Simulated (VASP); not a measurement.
# Fe2B (I4/mcm) in VASP: density of states with PBE

Aim: the density of states of Fe2B with PBE.

Program: VASP 6.6.1. These are calculated values, not measurements. Logs are shortened: lines on timing, memory, paths and dates and some standing lists are left out, and cuts for length are marked.

## 1. The undisturbed crystal

It takes space group I4/mcm (No. 140, tetragonal). The conventional cell has a = 5.099 Å, b = 5.099 Å, c = 4.240 Å, α = 90.00°, β = 90.00°, γ = 90.00°. Fe (site symmetry m2m) is surrounded by 4 B at 2.18 Å and 3 Fe at 2.41 to 2.43 Å. Around B (site symmetry 422) lie 2 B at 2.12 Å and 8 Fe at 2.18 Å.

## 2. Density of states, PBE, collinear spin, ferromagnetic start (volume scaled by 0.92)

Fe2B.cif reads:

```cif
data_Fe2B
_cell_length_a 4.95923042
_cell_length_b 4.95923042
_cell_length_c 4.12377662
_cell_angle_alpha 90.00000000
_cell_angle_beta 90.00000000
_cell_angle_gamma 90.00000000
_space_group_name_H-M_alt 'I4/mcm'
_space_group_name_Hall '-I 4 2c'
_space_group_IT_number 140
loop_
_space_group_symop_operation_xyz
'x,y,z'
'-x,-y,-z'
'-y,x,z'
'y,-x,-z'
'-x,-y,z'
'x,y,-z'
'y,-x,z'
'-y,x,-z'
'x,-y,-z+1/2'
'-x,y,z+1/2'
'-y,-x,-z+1/2'
'y,x,z+1/2'
'-x,y,-z+1/2'
'x,-y,z+1/2'
'y,x,-z+1/2'
'-y,-x,z+1/2'
'x+1/2,y+1/2,z+1/2'
'-x+1/2,-y+1/2,-z+1/2'
'-y+1/2,x+1/2,z+1/2'
'y+1/2,-x+1/2,-z+1/2'
'-x+1/2,-y+1/2,z+1/2'
'x+1/2,y+1/2,-z+1/2'
'y+1/2,-x+1/2,z+1/2'
'-y+1/2,x+1/2,-z+1/2'
'x+1/2,-y+1/2,-z'
'-x+1/2,y+1/2,z'
'-y+1/2,-x+1/2,-z'
'y+1/2,x+1/2,z'
'-x+1/2,y+1/2,-z'
'x+1/2,-y+1/2,z'
'y+1/2,x+1/2,-z'
'-y+1/2,-x+1/2,z'
loop_
_atom_site_label
_atom_site_type_symbol
_atom_site_symmetry_multiplicity
_atom_site_Wyckoff_symbol
_atom_site_fract_x
_atom_site_fract_y
_atom_site_fract_z
_atom_site_occupancy
Fe1 Fe 8 h 0.3330000000 0.1670000000 0.5000000000 1
B1 B 4 a 0.0000000000 0.0000000000 0.2500000000 1
```

POSCAR reads:

```
Fe B 
 1.0000000000000000
     4.9592304199999999    0.0000000000000000    0.0000000000000000
     0.0000000000000000    4.9592304199999999    0.0000000000000000
     0.0000000000000000    0.0000000000000000    4.1237766200000001
 Fe  B  
   8   4
Cartesian
  1.6514237298600001  0.8281914801400000  2.0618883100000001
  3.3078066901400001  4.1310389398599998  2.0618883100000001
  4.1310389398599998  1.6514237298600001  2.0618883100000001
  0.8281914801400000  3.3078066901400001  2.0618883100000001
  1.6514237298600001  4.1310389398599998  0.0000000000000000
  3.3078066901400001  0.8281914801400000  0.0000000000000000
  4.1310389398599998  3.3078066901400001  0.0000000000000000
  0.8281914801400000  1.6514237298600001  0.0000000000000000
  0.0000000000000000  0.0000000000000000  1.0309441550000000
  0.0000000000000000  0.0000000000000000  3.0928324649999999
  2.4796152100000000  2.4796152100000000  3.0928324649999999
  2.4796152100000000  2.4796152100000000  1.0309441550000000
```

INCAR.step1 reads:

```
PREC = Accurate ; ENCUT = 520
EDIFF = 1E-6 ; ISMEAR = 1
SIGMA = 0.2 ; LREAL = False
LASPH = True ; NELM = 120
ALGO = Fast ; ISIF = 2
LWAVE = False ; LCHARG = True
ISPIN = 2 ; MAGMOM = 3 3 3 3 3 3 3 3 0 0 0 0
LMAXMIX = 4 ; GGA = PE
```

KPOINTS.step1 reads:

```
regular mesh
0
Gamma
  6 6 7
```

INCAR.step2 reads:

```
PREC = Accurate ; ENCUT = 520
EDIFF = 1E-6 ; ISMEAR = -5
SIGMA = 0.2 ; LREAL = False
LASPH = True ; NELM = 120
ALGO = Fast ; ISIF = 2
LWAVE = False ; LCHARG = False
ISPIN = 2 ; MAGMOM = 3 3 3 3 3 3 3 3 0 0 0 0
LORBIT = 11 ; LMAXMIX = 4
GGA = PE ; NEDOS = 2001
ICHARG = 11
```

KPOINTS.step2 reads:

```
regular mesh
0
Gamma
  9 9 11
```

Potentials or basis: VASP PAW PBE potentials, release 64 (Fe, B).

Started as:

```sh
$ ase convert -i cif -o vasp Fe2B.cif POSCAR
$ cat potpaw_PBE.64/Fe/POTCAR potpaw_PBE.64/B/POTCAR > POTCAR
$ cp INCAR.step1 INCAR
$ cp KPOINTS.step1 KPOINTS
$ mpirun -np 1 vasp_std > vasp.out
$ cp INCAR.step2 INCAR
$ cp KPOINTS.step2 KPOINTS
$ mpirun -np 1 vasp_std > vasp.out
```

OUTCAR:

```text
PREC = Accurate
   ENCUT = 520
   EDIFF = 1E-6
   ISMEAR = -5
   LREAL = False
   LASPH = True
   NELM = 120
   ISIF = 2
   ISPIN = 2
   LORBIT = 11
   GGA = PE
   ICHARG = 11

 ion  position               nearest neighbor table
   1  0.333  0.167  0.500-   9 2.12  10 2.12  11 2.12  12 2.12   2 2.34   8 2.37   8 2.37   3 2.61
                             4 2.61   4 2.61   3 2.61   6 2.64   6 2.64   5 2.64   5 2.64
   2  0.667  0.833  0.500-   9 2.12  10 2.12  11 2.12  12 2.12   1 2.34   7 2.37   7 2.37   3 2.61
                             4 2.61   3 2.61   4 2.61   6 2.64   6 2.64   5 2.64   5 2.64
   3  0.833  0.333  0.500-   9 2.12  10 2.12  11 2.12  12 2.12   4 2.34   6 2.37   6 2.37   2 2.61
                             1 2.61   2 2.61   1 2.61   7 2.64   8 2.64   8 2.64   7 2.64
   4  0.167  0.667  0.500-   9 2.12  10 2.12  11 2.12  12 2.12   3 2.34   5 2.37   5 2.37   2 2.61
                             1 2.61   1 2.61   2 2.61   7 2.64   8 2.64   8 2.64   7 2.64
   5  0.333  0.833  0.000-   9 2.12  10 2.12  11 2.12  12 2.12   6 2.34   4 2.37   4 2.37   8 2.61
                             7 2.61   8 2.61   7 2.61   2 2.64   1 2.64   2 2.64   1 2.64
   6  0.667  0.167  0.000-   9 2.12  10 2.12  11 2.12  12 2.12   5 2.34   3 2.37   3 2.37   8 2.61
                             7 2.61   7 2.61   8 2.61   2 2.64   1 2.64   2 2.64   1 2.64
   7  0.833  0.667  0.000-   9 2.12  10 2.12  11 2.12  12 2.12   8 2.34   2 2.37   2 2.37   5 2.61
                             6 2.61   6 2.61   5 2.61   3 2.64   4 2.64   3 2.64   4 2.64
   8  0.167  0.333  0.000-   9 2.12  10 2.12  11 2.12  12 2.12   7 2.34   1 2.37   1 2.37   5 2.61
                             6 2.61   5 2.61   6 2.61   3 2.64   4 2.64   3 2.64   4 2.64
   9  0.000  0.000  0.250-  10 2.06  10 2.06   3 2.12   4 2.12   5 2.12   6 2.12   7 2.12   8 2.12
                             1 2.12   2 2.12
  10  0.000  0.000  0.750-   9 2.06   9 2.06   3 2.12   4 2.12   5 2.12   6 2.12   7 2.12   8 2.12
                             1 2.12   2 2.12
  11  0.500  0.500  0.750-  12 2.06  12 2.06   3 2.12   4 2.12   5 2.12   6 2.12   7 2.12   8 2.12
                             1 2.12   2 2.12
  12  0.500  0.500  0.250-  11 2.06  11 2.06   3 2.12   4 2.12   5 2.12   6 2.12   7 2.12   8 2.12
                             1 2.12   2 2.12

  LATTYP: Found a simple tetragonal cell.
 ALAT       =     4.9592304200
 C/A-ratio  =     0.8315355954

  Lattice vectors:

 A1 = (   4.9592304200,   0.0000000000,   0.0000000000)
 A2 = (   0.0000000000,   4.9592304200,   0.0000000000)
 A3 = (   0.0000000000,   0.0000000000,   4.1237766200)

Analysis of symmetry for initial positions (statically):
=====================================================================
 Subroutine PRICEL returns following result:

  LATTYP: Found a body centered tetragonal cell.
 ALAT       =     4.9592304200
 C/A-ratio  =     0.8315355954
[... 1511 lines left out ...]

 spin component 2

 k-point     1 :       0.0000    0.0000    0.0000
  band No.  band energies     occupation
      1      -4.7511      1.00000
      2      -2.0172      1.00000
      3       0.4899      1.00000
      4       1.1932      1.00000
      5       1.1932      1.00000
      6       1.5684      1.00000
[... 1261 lines left out ...]
     49      11.0064      0.00000
     50      11.0524      0.00000

 [... further k-points ...]

 [bands above 50 left out]

------------------------ aborting loop because EDIFF is reached ----------------------------------------

  FORCE on cell =-STRESS in cart. coord.  units (eV):
  Direction    XX          YY          ZZ          XY          YZ          ZX
  --------------------------------------------------------------------------------------
  -------------------------------------------------------------------------------------
  Total       10.0807162     10.0807162     10.9405689      0.0000000     -0.0000000     -0.0000000
  in kB      159.2495687    159.2495687    172.8330447      0.0000000     -0.0000000     -0.0000000
  external PRESSURE =     163.7773940 kB  Pullay stress =       0.0000000 kB

 VOLUME and BASIS-vectors are now :
 -----------------------------------------------------------------------------
  energy-cutoff  :      520.00
  volume of cell :      101.42
      direct lattice vectors                 reciprocal lattice vectors
     4.959230420  0.000000000  0.000000000     0.201644190  0.000000000  0.000000000
     0.000000000  4.959230420  0.000000000     0.000000000  0.201644190  0.000000000
     0.000000000  0.000000000  4.123776620     0.000000000  0.000000000  0.242496161

 POSITION                                       TOTAL-FORCE (eV/Angst)
 -----------------------------------------------------------------------------------
      1.65142      0.82819      2.06189         0.197547     -0.197547      0.000000
      3.30781      4.13104      2.06189        -0.197547      0.197547     -0.000000
      4.13104      1.65142      2.06189         0.197547      0.197547      0.000000
      0.82819      3.30781      2.06189        -0.197547     -0.197547      0.000000
      1.65142      4.13104      0.00000         0.197547      0.197547      0.000000
      3.30781      0.82819      0.00000        -0.197547     -0.197547      0.000000
      4.13104      3.30781      0.00000         0.197547     -0.197547      0.000000
      0.82819      1.65142      0.00000        -0.197547      0.197547     -0.000000
      0.00000      0.00000      1.03094        -0.000000      0.000000      0.000000
      0.00000      0.00000      3.09283         0.000000     -0.000000      0.000000
      2.47962      2.47962      3.09283         0.000000      0.000000      0.000000
      2.47962      2.47962      1.03094        -0.000000     -0.000000      0.000000
 -----------------------------------------------------------------------------------
    total drift:                                0.000000      0.000000      0.000000

  FREE ENERGIE OF THE ION-ELECTRON SYSTEM (eV)
  ---------------------------------------------------
  free  energy   TOTEN  =       -96.1336251619 eV

  energy  without entropy=      -96.1336251619  energy(sigma->0) =      -96.13362516

 total charge

# of ion       s       p       d       tot
------------------------------------------
    1        0.502   0.729   6.426   7.657
    2        0.502   0.729   6.426   7.657
    3        0.502   0.729   6.426   7.657
    4        0.502   0.729   6.426   7.657
    5        0.502   0.729   6.426   7.657
    6        0.502   0.729   6.426   7.657
    7        0.502   0.729   6.426   7.657
    8        0.502   0.729   6.426   7.657
    9        0.697   1.203   0.000   1.900
   10        0.697   1.203   0.000   1.900
   11        0.697   1.203   0.000   1.900
   12        0.697   1.203   0.000   1.900
--------------------------------------------------
tot          6.804  10.645  51.407  68.856

 magnetization (x)

# of ion       s       p       d       tot
------------------------------------------
    1       -0.004  -0.028   1.710   1.679
    2       -0.004  -0.028   1.710   1.679
    3       -0.004  -0.028   1.710   1.679
    4       -0.004  -0.028   1.710   1.679
    5       -0.004  -0.028   1.710   1.679
    6       -0.004  -0.028   1.710   1.679
    7       -0.004  -0.028   1.710   1.679
    8       -0.004  -0.028   1.710   1.679
    9       -0.024  -0.083   0.000  -0.107
   10       -0.024  -0.083   0.000  -0.107
   11       -0.024  -0.083   0.000  -0.107
   12       -0.024  -0.083   0.000  -0.107
--------------------------------------------------
tot         -0.122  -0.556  13.682  13.003
```

Run time: 10 min. Hardware: 1 thread of Intel Xeon 6975P-C (Granite Rapids), shared host; peak memory 0.73 GiB.

What came out:

| Item | Value |
| --- | --- |
| Net moment | 13.18 μB per cell |
| Site moments | Fe +1.68; B -0.11 μB |
| Valence electrons inside the program's atomic spheres | Fe 7.66; B 1.90 |

Levels at points of the mesh, in eV from the Fermi level:
Spin up:
| k point | band 40 | band 41 | band 42 | band 43 | band 44 | band 45 | band 46 | band 47 | band 48 | band 49 |
| --- | --- | --- | --- | --- | --- | --- | --- | --- | --- | --- |
| (0.00, 0.00, 0.00) | -0.57 | -0.57 | -0.39 | -0.14 | -0.10 | 0.05 | 0.05 | 0.68 | 1.80 | 1.80 |
Spin down:
```
           k point  band 28  band 29  band 30  band 31  band 32  band 33  band 34  band 35
(0.00, 0.00, 0.00)    -0.70    -0.65    -0.36    -0.26     0.01     0.01     0.06     0.06
```

States per cell in windows of 1 eV (zero at the Fermi level; states under -8 eV left out):
```tsv
from (eV)	up	down	Fe1_d_up	Fe2_d_up	Fe3_d_up	Fe4_d_up	Fe5_d_up	Fe6_d_up
-8.0	1.03	0.81	0.03	0.03	0.03	0.03	0.03	0.03
-7.0	2.02	1.57	0.09	0.09	0.09	0.09	0.09	0.09
-6.0	2.83	1.88	0.18	0.18	0.18	0.18	0.18	0.18
-5.0	5.33	2.44	0.46	0.46	0.46	0.46	0.46	0.46
-4.0	9.72	4.37	0.93	0.93	0.93	0.93	0.93	0.93
-3.0	4.81	8.34	0.52	0.52	0.52	0.52	0.52	0.52
-2.0	7.98	4.14	0.92	0.92	0.92	0.92	0.92	0.92
-1.0	7.54	4.70	0.88	0.88	0.88	0.88	0.88	0.88
0.0	2.92	7.88	0.29	0.29	0.29	0.29	0.29	0.29
1.0	1.73	6.74	0.13	0.13	0.13	0.13	0.13	0.13
2.0	1.14	2.57	0.08	0.08	0.08	0.08	0.08	0.08
3.0	1.56	1.71	0.09	0.09	0.09	0.09	0.09	0.09
4.0	0.45	1.68	0.02	0.02	0.02	0.02	0.02	0.02
5.0	2.70	0.85	0.14	0.14	0.14	0.14	0.14	0.14
6.0	1.31	2.80	0.06	0.06	0.06	0.06	0.06	0.06
7.0	0.56	1.01	0.02	0.02	0.02	0.02	0.02	0.02
```

Caveat: tetrahedron occupations give inexact forces and stress in metals.
